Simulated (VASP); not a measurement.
## YSe: formation energy of Se on the Y site

How easily does Se on the Y site form in YSe? The host is relaxed first, then a supercell is run with and without the defect. The start is a cell from a database of measured crystal structures.

Main program and level: VASP 6.6.1; PBEsol; plane waves and PAW (Y_sv, Se), in the first sound run; inputs show where later runs differ.

Report form: the programs' logs are mostly left out.

### Step 1. The host crystal

It takes space group Fm-3m (No. 225, cubic). Conventional cell: a = 5.703 Å, b = 5.703 Å, c = 5.703 Å, α = 90.00°, β = 90.00°, γ = 90.00°. Nearest to Y lie 6 Se at 2.85 Å. Nearest to Se lie 6 Y at 2.85 Å. Farther neighbours and most contacts between anions are not listed.

As a file:

```
Y Se
1.0
     0.00000    2.85150    2.85150
     2.85150    0.00000    2.85150
     2.85150    2.85150    0.00000
Y Se
1 1
Direct
  0.50000 0.50000 0.50000
  0.00000 0.00000 0.00000
```

### Step 2. The host at zero pressure

The later steps need the crystal at this functional's own lattice; a raised cutoff keeps the stress reliable while the cell changes.

File INCAR:

```
SYSTEM = YSe
PREC = Accurate
ENCUT = 350
EDIFF = 1E-06
NELM = 120
ISMEAR = 0
SIGMA = 0.05
LREAL = .FALSE.
ALGO = Normal
GGA = PS
NBANDS = 14
LORBIT = 11
LWAVE = .FALSE.
LCHARG = .FALSE.
KPAR = 4
IBRION = 2
NSW = 40
ISIF = 3
EDIFFG = -0.02
POTIM = 0.4
```

File POSCAR:

```
YSe
1.0
    0.0000000000      2.8515000000      2.8515000000
    2.8515000000      0.0000000000      2.8515000000
    2.8515000000      2.8515000000      0.0000000000
Y Se
1 1
Direct
    0.5000000000      0.5000000000      0.5000000000
    0.0000000000      0.0000000000      0.0000000000
```

File KPOINTS:

```
Automatic mesh
0
Gamma
6 6 6
0 0 0
```

PAW data sets: Y_sv and Se (PBE family, release 64).

Command:

```console
> mpirun -np 4 vasp_std
```

Run time: 7 s. Hardware: 4 MPI ranks of AMD EPYC 7R43, shared host; peak memory 0.5 GiB; 26 s of CPU time.

This run has no spin polarisation. Its electron count is odd, so without a moment it is a metal by construction. The k-mesh is coarse for a metal. The PAW data sets were made with PBE, which is usual practice but a small mismatch for other functionals. The run keeps the 48 symmetry operations of its start, so it cannot find a distortion of lower symmetry.

Step by step:

```
step  energy less that of the first step (eV)  largest force (eV/Å)  pressure (GPa)  volume (Å³)
   1                                   0.0000                0.0000           -0.58        46.37
   2                                  -0.0005                0.0000            0.26        45.92
   3                                  -0.0006                0.0000            0.00        46.06
```

```
conventional cell, symmetrised  before  after  change
                         a (Å)   5.703  5.690  -0.2 %
                         b (Å)   5.703  5.690  -0.2 %
                         c (Å)   5.703  5.690  -0.2 %
              volume (Å³/atom)   23.19  23.03  -0.7 %
```

The relaxed structure:

```xyz
2
Lattice="0.0000 2.8451 2.8451 2.8451 0.0000 2.8451 2.8451 2.8451 0.0000" Properties=species:S:1:pos:R:3 pbc="T T T"
Y     2.8451    2.8451    2.8451
Se    0.0000    0.0000    0.0000
```

This step gave:

```yaml
electronic_cycles: 27
electrons: 17
free_energy_toten: -14.41 eV
energy_at_zero_smearing: -14.41 eV
fermi_energy: 6.058 eV
metallic: yes
```

The run ended after 3 ionic steps, 0.001 eV below its first step, once forces and stress met EDIFFG = -0.02.

### Step 3. The perfect supercell

System of this step: YSe. Symmetry: Fm-3m, No. 225, cubic system. Conventional cell: a = 5.690 Å, b = 5.690 Å, c = 5.690 Å, α = 90.00°, β = 90.00°, γ = 90.00°. Y has 6 Se at 2.85 Å nearest. Nearest to Se lie 6 Y at 2.85 Å. Farther neighbours and most contacts between anions are not listed.

The same cell, mesh and cutoff without the defect give the energy to subtract and, in a gapped host, the band edges to count from, so that most errors cancel.

File INCAR:

```
SYSTEM = YSe
PREC = Normal
ENCUT = 300
EDIFF = 1E-05
NELM = 120
ISMEAR = 1
SIGMA = 0.2
LREAL = Auto
ALGO = Fast
GGA = PS
NBANDS = 126
LORBIT = 11
LWAVE = .FALSE.
LCHARG = .FALSE.
KPAR = 4
```

File POSCAR:

```
YSe
1.0
    0.0000000000      5.6901597062      5.6901597062
    5.6901597062      0.0000000000      5.6901597062
    8.5352395593      8.5352395593      0.0000000000
Y Se
12 12
Direct
    0.2500000000      0.2500000000      0.1666666667
    0.2500000000      0.2500000000      0.5000000000
    0.2500000000      0.2500000000      0.8333333333
    0.2500000000      0.7500000000      0.1666666667
    0.2500000000      0.7500000000      0.5000000000
    0.2500000000      0.7500000000      0.8333333333
    0.7500000000      0.2500000000      0.1666666667
    0.7500000000      0.2500000000      0.5000000000
    0.7500000000      0.2500000000      0.8333333333
    0.7500000000      0.7500000000      0.1666666667
    0.7500000000      0.7500000000      0.5000000000
    0.7500000000      0.7500000000      0.8333333333
    0.0000000000      0.0000000000      0.0000000000
    0.0000000000      0.0000000000      0.3333333333
    0.0000000000      0.0000000000      0.6666666667
    0.0000000000      0.5000000000      0.0000000000
    0.0000000000      0.5000000000      0.3333333333
    0.0000000000      0.5000000000      0.6666666667
    0.5000000000      0.0000000000      0.0000000000
    0.5000000000      0.0000000000      0.3333333333
    0.5000000000      0.0000000000      0.6666666667
    0.5000000000      0.5000000000      0.0000000000
    0.5000000000      0.5000000000      0.3333333333
    0.5000000000      0.5000000000      0.6666666667
```

File KPOINTS:

```
Automatic mesh
0
Gamma
4 4 3
0 0 0
```

Command:

```console
> mpirun -np 4 vasp_std
```

The job ended after 4.4 min (4 MPI ranks; peak memory 1.8 GiB).

This step gave:

```yaml
electronic_cycles: 26
electrons: 204
free_energy_toten: -172.5904 eV
energy_at_zero_smearing: -172.5825 eV
fermi_energy: 6.054 eV
```

The host is treated as a metal, as its relaxation found a gap under 0.3 eV or none, and only the neutral defect is run.

### Step 4. Reference Se

This step: PBEsol; plane waves and PAW (Se) (VASP 6.6.1).

System of this step: Se. The structure is trigonal, space group P3_121 (No. 152). Conventional cell: a = 4.505 Å, b = 4.505 Å, c = 4.979 Å, α = 90.00°, β = 90.00°, γ = 120.00°. Se has 2 Se at 2.38 Å nearest.

The reference for Se is its crystal, relaxed at the cutoff of the large cell.

File INCAR:

```
SYSTEM = Se
PREC = Normal
ENCUT = 300
EDIFF = 1E-05
NELM = 120
ISMEAR = 0
SIGMA = 0.1
LREAL = Auto
ALGO = Fast
GGA = PS
NBANDS = 15
LORBIT = 11
LWAVE = .FALSE.
LCHARG = .FALSE.
KPAR = 4
IBRION = 2
NSW = 25
ISIF = 3
EDIFFG = -0.02
POTIM = 0.4
```

File POSCAR:

```
Se
1.0
    4.5048207049      0.0000000000      0.0000000000
   -2.2524103524      3.9012891699      0.0000000000
    0.0000000000      0.0000000000      4.9787963167
Se
3
Direct
    0.2178929800      0.0000000000      0.3333333300
    0.0000000000      0.2178929800      0.6666666700
    0.7821070200      0.7821070200      0.0000000000
```

File KPOINTS:

```
Automatic mesh
0
Gamma
7 7 6
0 0 0
```

The projector-augmented-wave data sets are Se (PBE family, release 64).

Command:

```console
> mpirun -np 4 vasp_std
```

Wall time 32 s (4 MPI ranks); peak memory 0.49 GiB.

The gap is read on the k-mesh alone, so it is an upper bound where the band edges lie off the mesh. After so large a change of volume the plane waves of the start cell no longer fit, so the final stress carries a basis-set error. The run keeps the 6 symmetry operations of its start, so it cannot find a distortion of lower symmetry.

Relaxation path:

```
step  energy less that of the first step (eV)  largest force (eV/Å)  pressure (GPa)  volume (Å³)
   1                                   0.0000                0.1970           -0.69        87.50
   2                                  -0.0113                0.2192           -0.54        86.23
   3                                  -0.0412                0.3040            0.13        82.49
   4                                  -0.0681                0.4987            2.36        75.29
   5                                  -0.0716                0.4769            2.30        75.07
   6                                  -0.0811                0.4110            2.13        74.42
   7                                  -0.0955                0.2954            2.01        73.13
   8                                  -0.1075                0.1190            1.97        70.55
   9                                  -0.1142                0.0677            1.34        71.23
  10                                  -0.1209                0.0544            0.00        72.85
  11                                  -0.1209                0.0648           -0.17        73.00
  12                                  -0.1209                0.0618           -0.14        72.96
  13                                  -0.1218                0.0519           -0.13        72.94
  14                                  -0.1238                0.0243           -0.09        72.90
  15                                  -0.1261                0.0279            0.00        72.80
  16                                  -0.1262                0.0472            0.02        72.77
  17                                  -0.1265                0.0265           -0.12        72.78
  18                                  -0.1266                0.0055           -0.27        72.80
  19                                  -0.1267                0.0066           -0.24        72.72
  20                                  -0.1270                0.0071           -0.19        72.46
  21                                  -0.1273                0.0071           -0.03        71.94
```

```
conventional cell, symmetrised  before  after   change
                         a (Å)   4.505  4.018  -10.8 %
                         b (Å)   4.505  4.018  -10.8 %
                         c (Å)   4.979  5.147   +3.4 %
              volume (Å³/atom)   29.17  23.98  -17.8 %
```

The atoms that moved most (Å, as changes of fractional coordinates times the final cell):

```
atom      dx      dy     dz  length
 Se3  -0.065  -0.113  0.000   0.130
 Se1   0.130   0.000  0.000   0.130
 Se2  -0.065   0.113  0.000   0.130
```

Final coordinates:

```xyz
3
Lattice="4.0176 0.0000 0.0000 -2.0088 3.4793 0.0000 0.0000 0.0000 5.1469" Properties=species:S:1:pos:R:3 pbc="T T T"
Se    1.0055    0.0000    1.7156
Se   -0.5028    0.8708    3.4313
Se    1.5060    2.6085    0.0000
```

This step gave:

```
electronic cycles              : 108
electrons                      : 18
free energy (TOTEN)            : -11.55 eV
Fermi energy                   : 4.184 eV
metallic                       : no
gap on the k-mesh              : 0.8807 eV
least direct gap on the k-mesh : 1.069 eV
```

The run ended after 21 ionic steps, 0.127 eV below its first step, once forces and stress met EDIFFG = -0.02.

Energy at zero smearing: -11.54989 eV.

### Step 5. Reference Y

This step: PBEsol; plane waves and PAW (Y_sv) (VASP 6.6.1).

System of this step: Y. Symmetry: P6_3/mmc, No. 194, hexagonal system. The conventional cell has a = 3.650 Å, b = 3.650 Å, c = 5.734 Å, α = 90.00°, β = 90.00°, γ = 120.00°. Y has 12 Y at 3.56 to 3.65 Å nearest.

The reference for Y is its crystal, relaxed at the cutoff of the large cell.

INCAR, as its differences from that of step 4:

```diff
@@ -1,2 +1,2 @@
-SYSTEM = Se
+SYSTEM = Y
 PREC = Normal
@@ -5,3 +5,3 @@
 NELM = 120
-ISMEAR = 0
+ISMEAR = 1
 SIGMA = 0.1
@@ -10,3 +10,3 @@
 GGA = PS
-NBANDS = 15
+NBANDS = 17
 LORBIT = 11
```

File POSCAR:

```
Y
1.0
    3.6500000000      0.0000000000      0.0000000000
   -1.8250000000      3.1609927238      0.0000000000
    0.0000000000      0.0000000000      5.7341500000
Y
2
Direct
    0.0000000000      0.0000000000      0.0000000000
    0.3333333333      0.6666666667      0.5000000000
```

File KPOINTS:

```
Automatic mesh
0
Gamma
8 8 5
0 0 0
```

Potentials, in the order of the species: Y_sv (PBE family, release 64).

Command:

```console
> mpirun -np 4 vasp_std
```

It took 13 s on 4 MPI ranks; peak memory 0.43 GiB; 49 s of CPU time.

The run keeps the 24 symmetry operations of its start, so it cannot find a distortion of lower symmetry.

The steps of the relaxation:

```
step  energy less that of the first step (eV)  largest force (eV/Å)  pressure (GPa)  volume (Å³)
   1                                   0.0000                0.0000           -2.36        66.16
   2                                  -0.0303                0.0000            0.11        62.49
   3                                  -0.0302                0.0000           -0.25        62.60
   4                                  -0.0302                0.0000           -0.30        62.56
   5                                  -0.0303                0.0000           -0.13        62.45
   6                                  -0.0304                0.0000           -0.23        62.44
   7                                  -0.0304                0.0000           -0.15        62.39
   8                                  -0.0304                0.0000           -0.02        62.30
```

```
conventional cell, symmetrised  before  after  change
                         a (Å)   3.650  3.583  -1.8 %
                         b (Å)   3.650  3.583  -1.8 %
                         c (Å)   5.734  5.604  -2.3 %
              volume (Å³/atom)   33.08  31.15  -5.8 %
```

Final coordinates:

```xyz
2
Lattice="3.5828 0.0000 0.0000 -1.7914 3.1028 0.0000 0.0000 0.0000 5.6039" Properties=species:S:1:pos:R:3 pbc="T T T"
Y     0.0000    0.0000    0.0000
Y     0.0000    2.0685    2.8019
```

Numbers from this step:

```yaml
electronic_cycles: 60
electrons: 22
free_energy_toten: -13.62 eV
energy_at_zero_smearing: -13.62 eV
fermi_energy: 3.116 eV
metallic: yes
```

The run ended after 8 ionic steps, 0.030 eV below its first step, once forces and stress met EDIFFG = -0.02.

Energy at zero smearing: -13.62051 eV.

[end of part 1 of 2]

[Lines on the potential files, build, host, timing and source positions are cut from VASP's logs without a mark.]

[Logs are printed without paths, hosts, clocks, repeated set-up lines and the standing remarks that a program may print on its own settings, such as how far it seeks lower states.]

[Hosts, paths, dates, database ids (printed as entryN), source tags and the programs' standing remarks are cut or masked in the printed files.]

[Runs that stopped without an error message from VASP are left out.]

[In band tables of VASP the shares of atoms and orbitals are scaled to a sum of 1 inside the atoms' spheres.]
